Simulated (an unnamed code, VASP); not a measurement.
# Cross-check of InP between VASP and the unnamed code, part 2 of 2

Wanted: the spread between two codes on one cell, functional and k mesh. The cell is taken from a series of runs on this material, whose earlier steps may have relaxed, scaled, displaced or heated it; both programs get it as it stands.

VASP 6.6.1 and the unnamed code.

So far: Starting point; VASP: zone-centre phonons, LDA.

In doubt: the program warns that the response may not be converged on this k-mesh, which bears on the force constants and all frequencies.

## (3) the unnamed code: zone-centre phonons, LDA

Level of this step: the unnamed code beside VASP: Kohn-Sham DFT, plane waves, LDA (unnamed code).

The unnamed code runs on its PAW soft_1 files.

The same cell, functional (in two slightly different forms) and mesh now go to the unnamed code, which takes its cutoff from its data sets.

Contents of input.yaml:

```yaml
crystal:
  lattice:
    - [0.0, 2.913490763, 2.913490763]
    - [2.913490763, 0.0, 2.913490763]
    - [2.913490763, 2.913490763, 0.0]
  atoms:
    - { symbol: In, position: [0.0, 0.0, 0.0] }
    - { symbol: P, position: [0.25, 0.25, 0.25] }
kpoints:
  mp_grid: { grid: [20, 20, 20] }
hamiltonian:
  xc: lda
  pseudopotentials: { kind: paw, paw: { folder: soft_1 }, xc_functional: pbe }
scf:
  occupations: { method: fixed }
output:
  eigenvalues: true
phonons:
  method: dfpt
  dielectric: true
  rigid_motions: translations
```

Started as:

```
$ dft run input.yaml --threads 8 --pin off --max-ram 16384MiB --backend cpu --events-out ev --progress --plain --runs-dir out
```

Numbers of over 12 decimals in the logs are rounded to 6 here.

The program printed:

```text
Engine: dft, aarch64-unknown-linux-gnu
Pseudopotentials: kind: paw
Pseudopotential: In, paw, valence charge 13, recommended cutoff 420 eV (normal), soft_1/In.paw
Pseudopotential: P, paw, valence charge 5, recommended cutoff 420 eV (normal), soft_1/P.paw
Functional definition: SPW92
  exchange = slater_x
  correlation = pw_c
Crystal: 2 atoms, lattice volume = 49.462 Å³
Basis set: ecut = 420 eV, 941 PW (Γ), exchange–correlation on 60×60×60 points (8 copies of the dense FFT grid, shifted against one another)
Bands: 13, of which v1, the nominal top of the filled ones, is band 9 counted from 1 (8 counted from 0)
Symmetry: 24 space group operations
k-points: 1166 of 8000 (irreducible under 4 space group operations, time reversal used)
Non-local potential: In, projectors of the file, l = 0: 2, l = 1: 2, l = 2: 2, l = 3: 1
Non-local potential: P, projectors of the file, l = 0: 2, l = 1: 2, l = 2: 1
PAW form: soft (Blöchl's): semilocal exchange-correlation on the pseudo side does not see the compensation charge
PAW frozen core: In, regenerated for the run's functional, and the local potential with it (the file was generated under x = pbe(κ = 0.804, μ = 0.219515), c = pbe(β = 0.066725))
PAW frozen core: P, regenerated for the run's functional, and the local potential with it (the file was generated under x = pbe(κ = 0.804, μ = 0.219515), c = pbe(β = 0.066725))
PAW one-centre angular grid: In, 590 points (default); XC on 64 Gauss nodes
PAW one-centre angular grid: P, 110 points (default); XC on 64 Gauss nodes
Initial density: superposition of atomic densities (chi_scale 0.1, normalization cell, long waves kept (reshape's long-wave potential 0.00 eV rms))
Initial wavefunctions: pseudopotential atomic-orbital guess
Functional: x = slater, c = lda
SCF iter   1: F=—  HF=-6183.863568 eV  |F-HF|=—  |Δ(HF+E_count)|=         —  Δρ=3.30e-2  dr2=7.93e-1  ethr=3.10e-3  ⟨swp⟩=5.0  Hψ=80882  notcnv=0  defer=2208
preconditioner: auto → none  [insulator: Δε(μ)=0.904 eV  Ē_g=14.447 eV  n_scr=14 (ndim 8)  ℏωp=22.4 eV  f_vac=0.000  ε∞_Penn≈3.4]
SCF iter   2: F=—  HF=-6183.627588 eV  |F-HF|=—  |Δ(HF+E_count)|=   2.36e-1  Δρ=1.53e-2  dr2=9.07e-2  ethr=3.10e-3  ⟨swp⟩=3.5  Hψ=35504  notcnv=0  defer=2218
SCF iter   3: F=—  HF=-6183.607437 eV  |F-HF|=—  |Δ(HF+E_count)|=   2.02e-2  Δρ=5.80e-3  dr2=1.20e-2  ethr=5.04e-4  ⟨swp⟩=2.5  Hψ=23259  notcnv=0  defer=2297
SCF iter   4: F=—  HF=-6183.604919 eV  |F-HF|=—  |Δ(HF+E_count)|=   2.52e-3  Δρ=7.15e-4  dr2=1.17e-4  ethr=6.68e-5  ⟨swp⟩=3.1  Hψ=27920  notcnv=0  defer=2316
SCF iter   5: F=—  HF=-6183.604892 eV  |F-HF|=—  |Δ(HF+E_count)|=   2.70e-5  Δρ=1.39e-4  dr2=5.55e-6  ethr=6.53e-7  ⟨swp⟩=2.0  Hψ=27559  notcnv=0  defer=2318
SCF iter   6: F=—  HF=-6183.604890 eV  |F-HF|=—  |Δ(HF+E_count)|=   1.83e-6  Δρ=1.83e-5  dr2=1.42e-7  ethr=3.08e-8  ⟨swp⟩=3.0  Hψ=27517  notcnv=0  defer=1837
SCF iter   7: F=—  HF=-6183.604890 eV  |F-HF|=—  |Δ(HF+E_count)|=   4.46e-8  Δρ=1.64e-6  dr2=2.21e-9  ethr=7.87e-10  ⟨swp⟩=2.4  Hψ=21809  notcnv=0  defer=1455
SCF iter   8: F=-6183.604890 eV  HF=-6183.604890 eV  |F-HF|=6.37e-12  |Δ(HF+E_count)|=  6.86e-10  Δρ=1.35e-7  dr2=1.35e-11  ethr=1.00e-12  ⟨swp⟩=10.6  Hψ=114928  notcnv=0
SCF 1 converged in 8 iterations: F = -6183.604890 eV  dr2 = 1.35e-11
  greatest PAW one-centre occupation: 0.982 electrons in one spin orbital (limit 2), on the In atom at site 0 (counted from 0), in its partial waves of l = 2
NSCF: frozen V_eff on 1 k-points
DFPT response loops at Γ: preconditioner auto → none (the input reference at scf.mixing.eps_inf says where Resta's filter doesn't serve); β = 0.50; Broyden in place of MSR1
── the response to a field inside a basis, on 22×22×22 k-points: an SCF that follows is theirs, and a resumed run solves both again ──
Bands: 10, of which v1, the nominal top of the filled ones, is band 9 counted from 1 (8 counted from 0)
k-points: 1012
Initial density: handed on by an earlier stage of this run
Initial wavefunctions: pseudopotential atomic-orbital guess (no wavefunctions were taken with the density)
Eigensolver: Dense (1012 Hₖ)
SCF iter   1: F=—  HF=-6183.602588 eV  |F-HF|=—  |Δ(HF+E_count)|=         —  Δρ=6.42e-5  dr2=3.85e-7  ethr=1.00e-1
preconditioner: auto → none  [insulator: Δε(μ)=0.614 eV  Ē_g=12.534 eV  n_scr=14 (ndim 8)  ℏωp=22.4 eV  f_vac=0.007  ε∞_Penn≈4.2]
SCF iter   2: F=—  HF=-6183.602588 eV  |F-HF|=—  |Δ(HF+E_count)|=   6.02e-8  Δρ=3.22e-5  dr2=1.10e-7  ethr=2.14e-9
SCF iter   3: F=-6183.602588 eV  HF=-6183.602588 eV  |F-HF|=6.82e-9  |Δ(HF+E_count)|=   4.43e-8  Δρ=3.94e-6  dr2=5.90e-9  ethr=6.10e-10
SCF 1 converged in 3 iterations: F = -6183.602588 eV  dr2 = 5.90e-9
DFPT response loops at Γ: mixed as the last ones told, above
WARN: field response: ε∞ stands inside a basis, on 22×22×22 points; the force constants stand on the 20×20×20 k-mesh, whose period is 11.28 times the interband length at k = (0.0000, 0.0000, 0.0000), direct gap 0.575 eV, under 14: take them and everything formed from them as unconverged, and compare with a denser kpoints.mp_grid
SCF converged after 8 iterations
Free energy (F): -6183.604890 eV
Harris-Foulkes:  -6183.604890 eV  (|F-HF|=6.37e-12)
Internal energy: -6183.604890 eV  (E = F + TS)
E sigma→0 (E₀):  -6183.604890 eV
Fermi energy:    6.998178 eV
--- Per-component energies (eV) ---
  E_band       = -53.157624
  E_kinetic    = 289.146057
  E_local      = -1325.195382  (includes V_loc(G=0)·N_el)
  E_nonlocal   = 363.948351
  E_hartree    = 529.288083
  E_xc         = -214.138124
  E_vxc        = -151.773545  (∫ρ·V_xc dr)
  E_paw        = -4599.220947  (= ΣΔE_a)
  E_vpaw       = -287.859394  (= ΣTr[D̂ρ^β])
  E_aug_tail   = 0.000084  (compensation charges beyond the density's cutoff)
  E_ewald      = -1227.834898
  E_core_change = 0.401886  (= ΣΔE_core)
  E_smearing   = -0.000000  (= −TS)
  E_closure    = 0.000000  (closes the sum)
  Σ components = -6183.604890   (vs F -6183.604890, Δ=0.00e0)
--- Band table (eV; the first three rows and the last of 1166) ---
  k-point 0: bands = [... 5 lower, -4.6804, 6.9982, 6.9982, 6.9982, 7.5732, 10.9565, 10.9565, 10.9565]
  k-point 1: bands = [... 5 lower, -4.6504, 6.5149, 6.9632, 6.9632, 7.9614, 10.9601, 11.0086, 11.0086]
  k-point 2: bands = [... 5 lower, -4.5613, 5.7763, 6.8665, 6.8665, 8.3969, 11.0254, 11.1505, 11.1505]
  k-point 1165: bands = [... 5 lower, -2.0901, 1.1991, 3.9204, 3.9445, 11.1799, 11.3334, 12.4454, 13.0425]
--- Phonons (Γ-DFPT): 2 representative perturbations + reference, on 1166 of 8000 k-points (Σ response iterations 6) ---
  k mesh reduced under 4 symmetry operations, with k and −k counted as one. Each operation leaves every solved perturbation unchanged. A smaller set is not considered because the run solves the response to a homogeneous field
  ASR residual: 1.204e-4 → 0.000e0 eV/Å²; symmetrization residual: 4.916e-6 eV/Å²
  ASR residual per site (eV/Å²): 3.44e-5 1.20e-4
  Γ frequencies (cm⁻¹): 0.00 0.00 0.00 303.62 303.62 303.62
  ε∞ (high-frequency dielectric tensor):
       11.644527     0.000000     0.000000
        0.000000    11.644527     0.000000
        0.000000     0.000000    11.644527
  ε⁰ (static dielectric tensor: ions relaxed, cell fixed):
       14.330637     0.000000    -0.000000
        0.000000    14.330637     0.000000
       -0.000000     0.000000    14.330637
  ε⁰ − ε∞ (ionic part):
        2.686110    -0.000000    -0.000000
       -0.000000     2.686110     0.000000
       -0.000000     0.000000     2.686110
  softest optical mode at Γ: 303.62 cm⁻¹; the repairs (sum rule, projections) moved no ω² at Γ by more than (1.15 cm⁻¹)²
  Born effective charges Z* (e; rows j = field, columns β = displacement):
    site 0:
         2.46404   -0.00000   -0.00000
         0.00000    2.46404    0.00000
        -0.00000    0.00000    2.46404
    site 1:
        -2.46404    0.00000    0.00000
        -0.00000   -2.46404   -0.00000
         0.00000   -0.00000   -2.46404
  Z* charge neutrality: 4.161e-4 e pre-enforcement
  solved inside a basis spanned on kpoints, on 22×22×22 k-points transformed towards the longest dipole: ε∞ is read to err by 3.4e-2, Z* by 1.4e-2 e (field_mesh: kpoints solves on kpoints); Z* is corrected for what the basis lacks
  optical modes at Γ without the LO–TO term, one row a degenerate level:
      ω (cm⁻¹)  modes    IR ((D/Å)²/amu)
        303.62      3            17.2270
  optical modes at Γ + LO–TO along q̂ = [1.0000, 0.0000, 0.0000]:
      ω (cm⁻¹)  modes    IR ((D/Å)²/amu)
        303.62      2            11.4846
        336.82      1             5.7423
  optical modes at Γ + LO–TO along q̂ = [0.0000, 1.0000, 0.0000]:
      ω (cm⁻¹)  modes    IR ((D/Å)²/amu)
        303.62      2            11.4846
        336.82      1             5.7423
  optical modes at Γ + LO–TO along q̂ = [0.0000, 0.0000, 1.0000]:
      ω (cm⁻¹)  modes    IR ((D/Å)²/amu)
        303.62      2            11.4846
        336.82      1             5.7423
```

The job ended after 83 s (8 threads of Arm Neoverse V1, shared host; peak memory 3.1 GiB).

## (4) Differences

Known differences besides the potentials themselves: fixed occupations in the unnamed code, narrow Gaussian smearing in VASP; VASP's response is taken on the typed mesh, the unnamed code refines its own for the field response alone; the cutoff is 420 eV in the unnamed code and 500 eV in VASP; VASP's log shows a relativistic correction to its local exchange, the unnamed code's none. Total energies have different zeros and are not compared.

The two programs side by side:

```csv
quantity,unnamed code,VASP,difference
ε∞ xx,11.64,11.65,-0.03 %
ε∞ yy,11.64,11.65,-0.03 %
ε∞ zz,11.64,11.65,-0.03 %
Born charge of In1 (mean of the diagonal) (e),2.46,2.47,-0.01
Born charge of P2 (mean of the diagonal) (e),-2.46,-2.47,+0.01
optical mode 1 to 3 (cm⁻¹),303.6,302.9,+0.25 %
```

Modes are paired by rising frequency, not by their patterns, so a pair may set unlike modes beside each other; they are those without the splitting of longitudinal modes.

## (5) What came out

```json
{
  "r.m.s. difference of the optical zone-centre modes, each program's sorted by frequency (zone-centre phonons, LDA)": "0.74 cm⁻¹"
}
```

**Reading.** The r.m.s. difference of the optical zone-centre modes, each program's sorted by frequency is 0.74 cm⁻¹ (zone-centre phonons, LDA). Such differences can come from data sets, numerical settings and the points named under the comparisons, not from the functional's error against experiment.

[Lines on the potential files, build, host, timing and source positions are cut from VASP's logs without a mark.]

[Logs are printed without paths, hosts, clocks, repeated set-up lines and the standing remarks that a program may print on its own settings, such as how far it seeks lower states.]

[Hosts, paths, dates, database ids (printed as entryN), source tags and the programs' standing remarks are cut or masked in the printed files.]

[VASP runs that did not converge can be left out without a line of their own.]
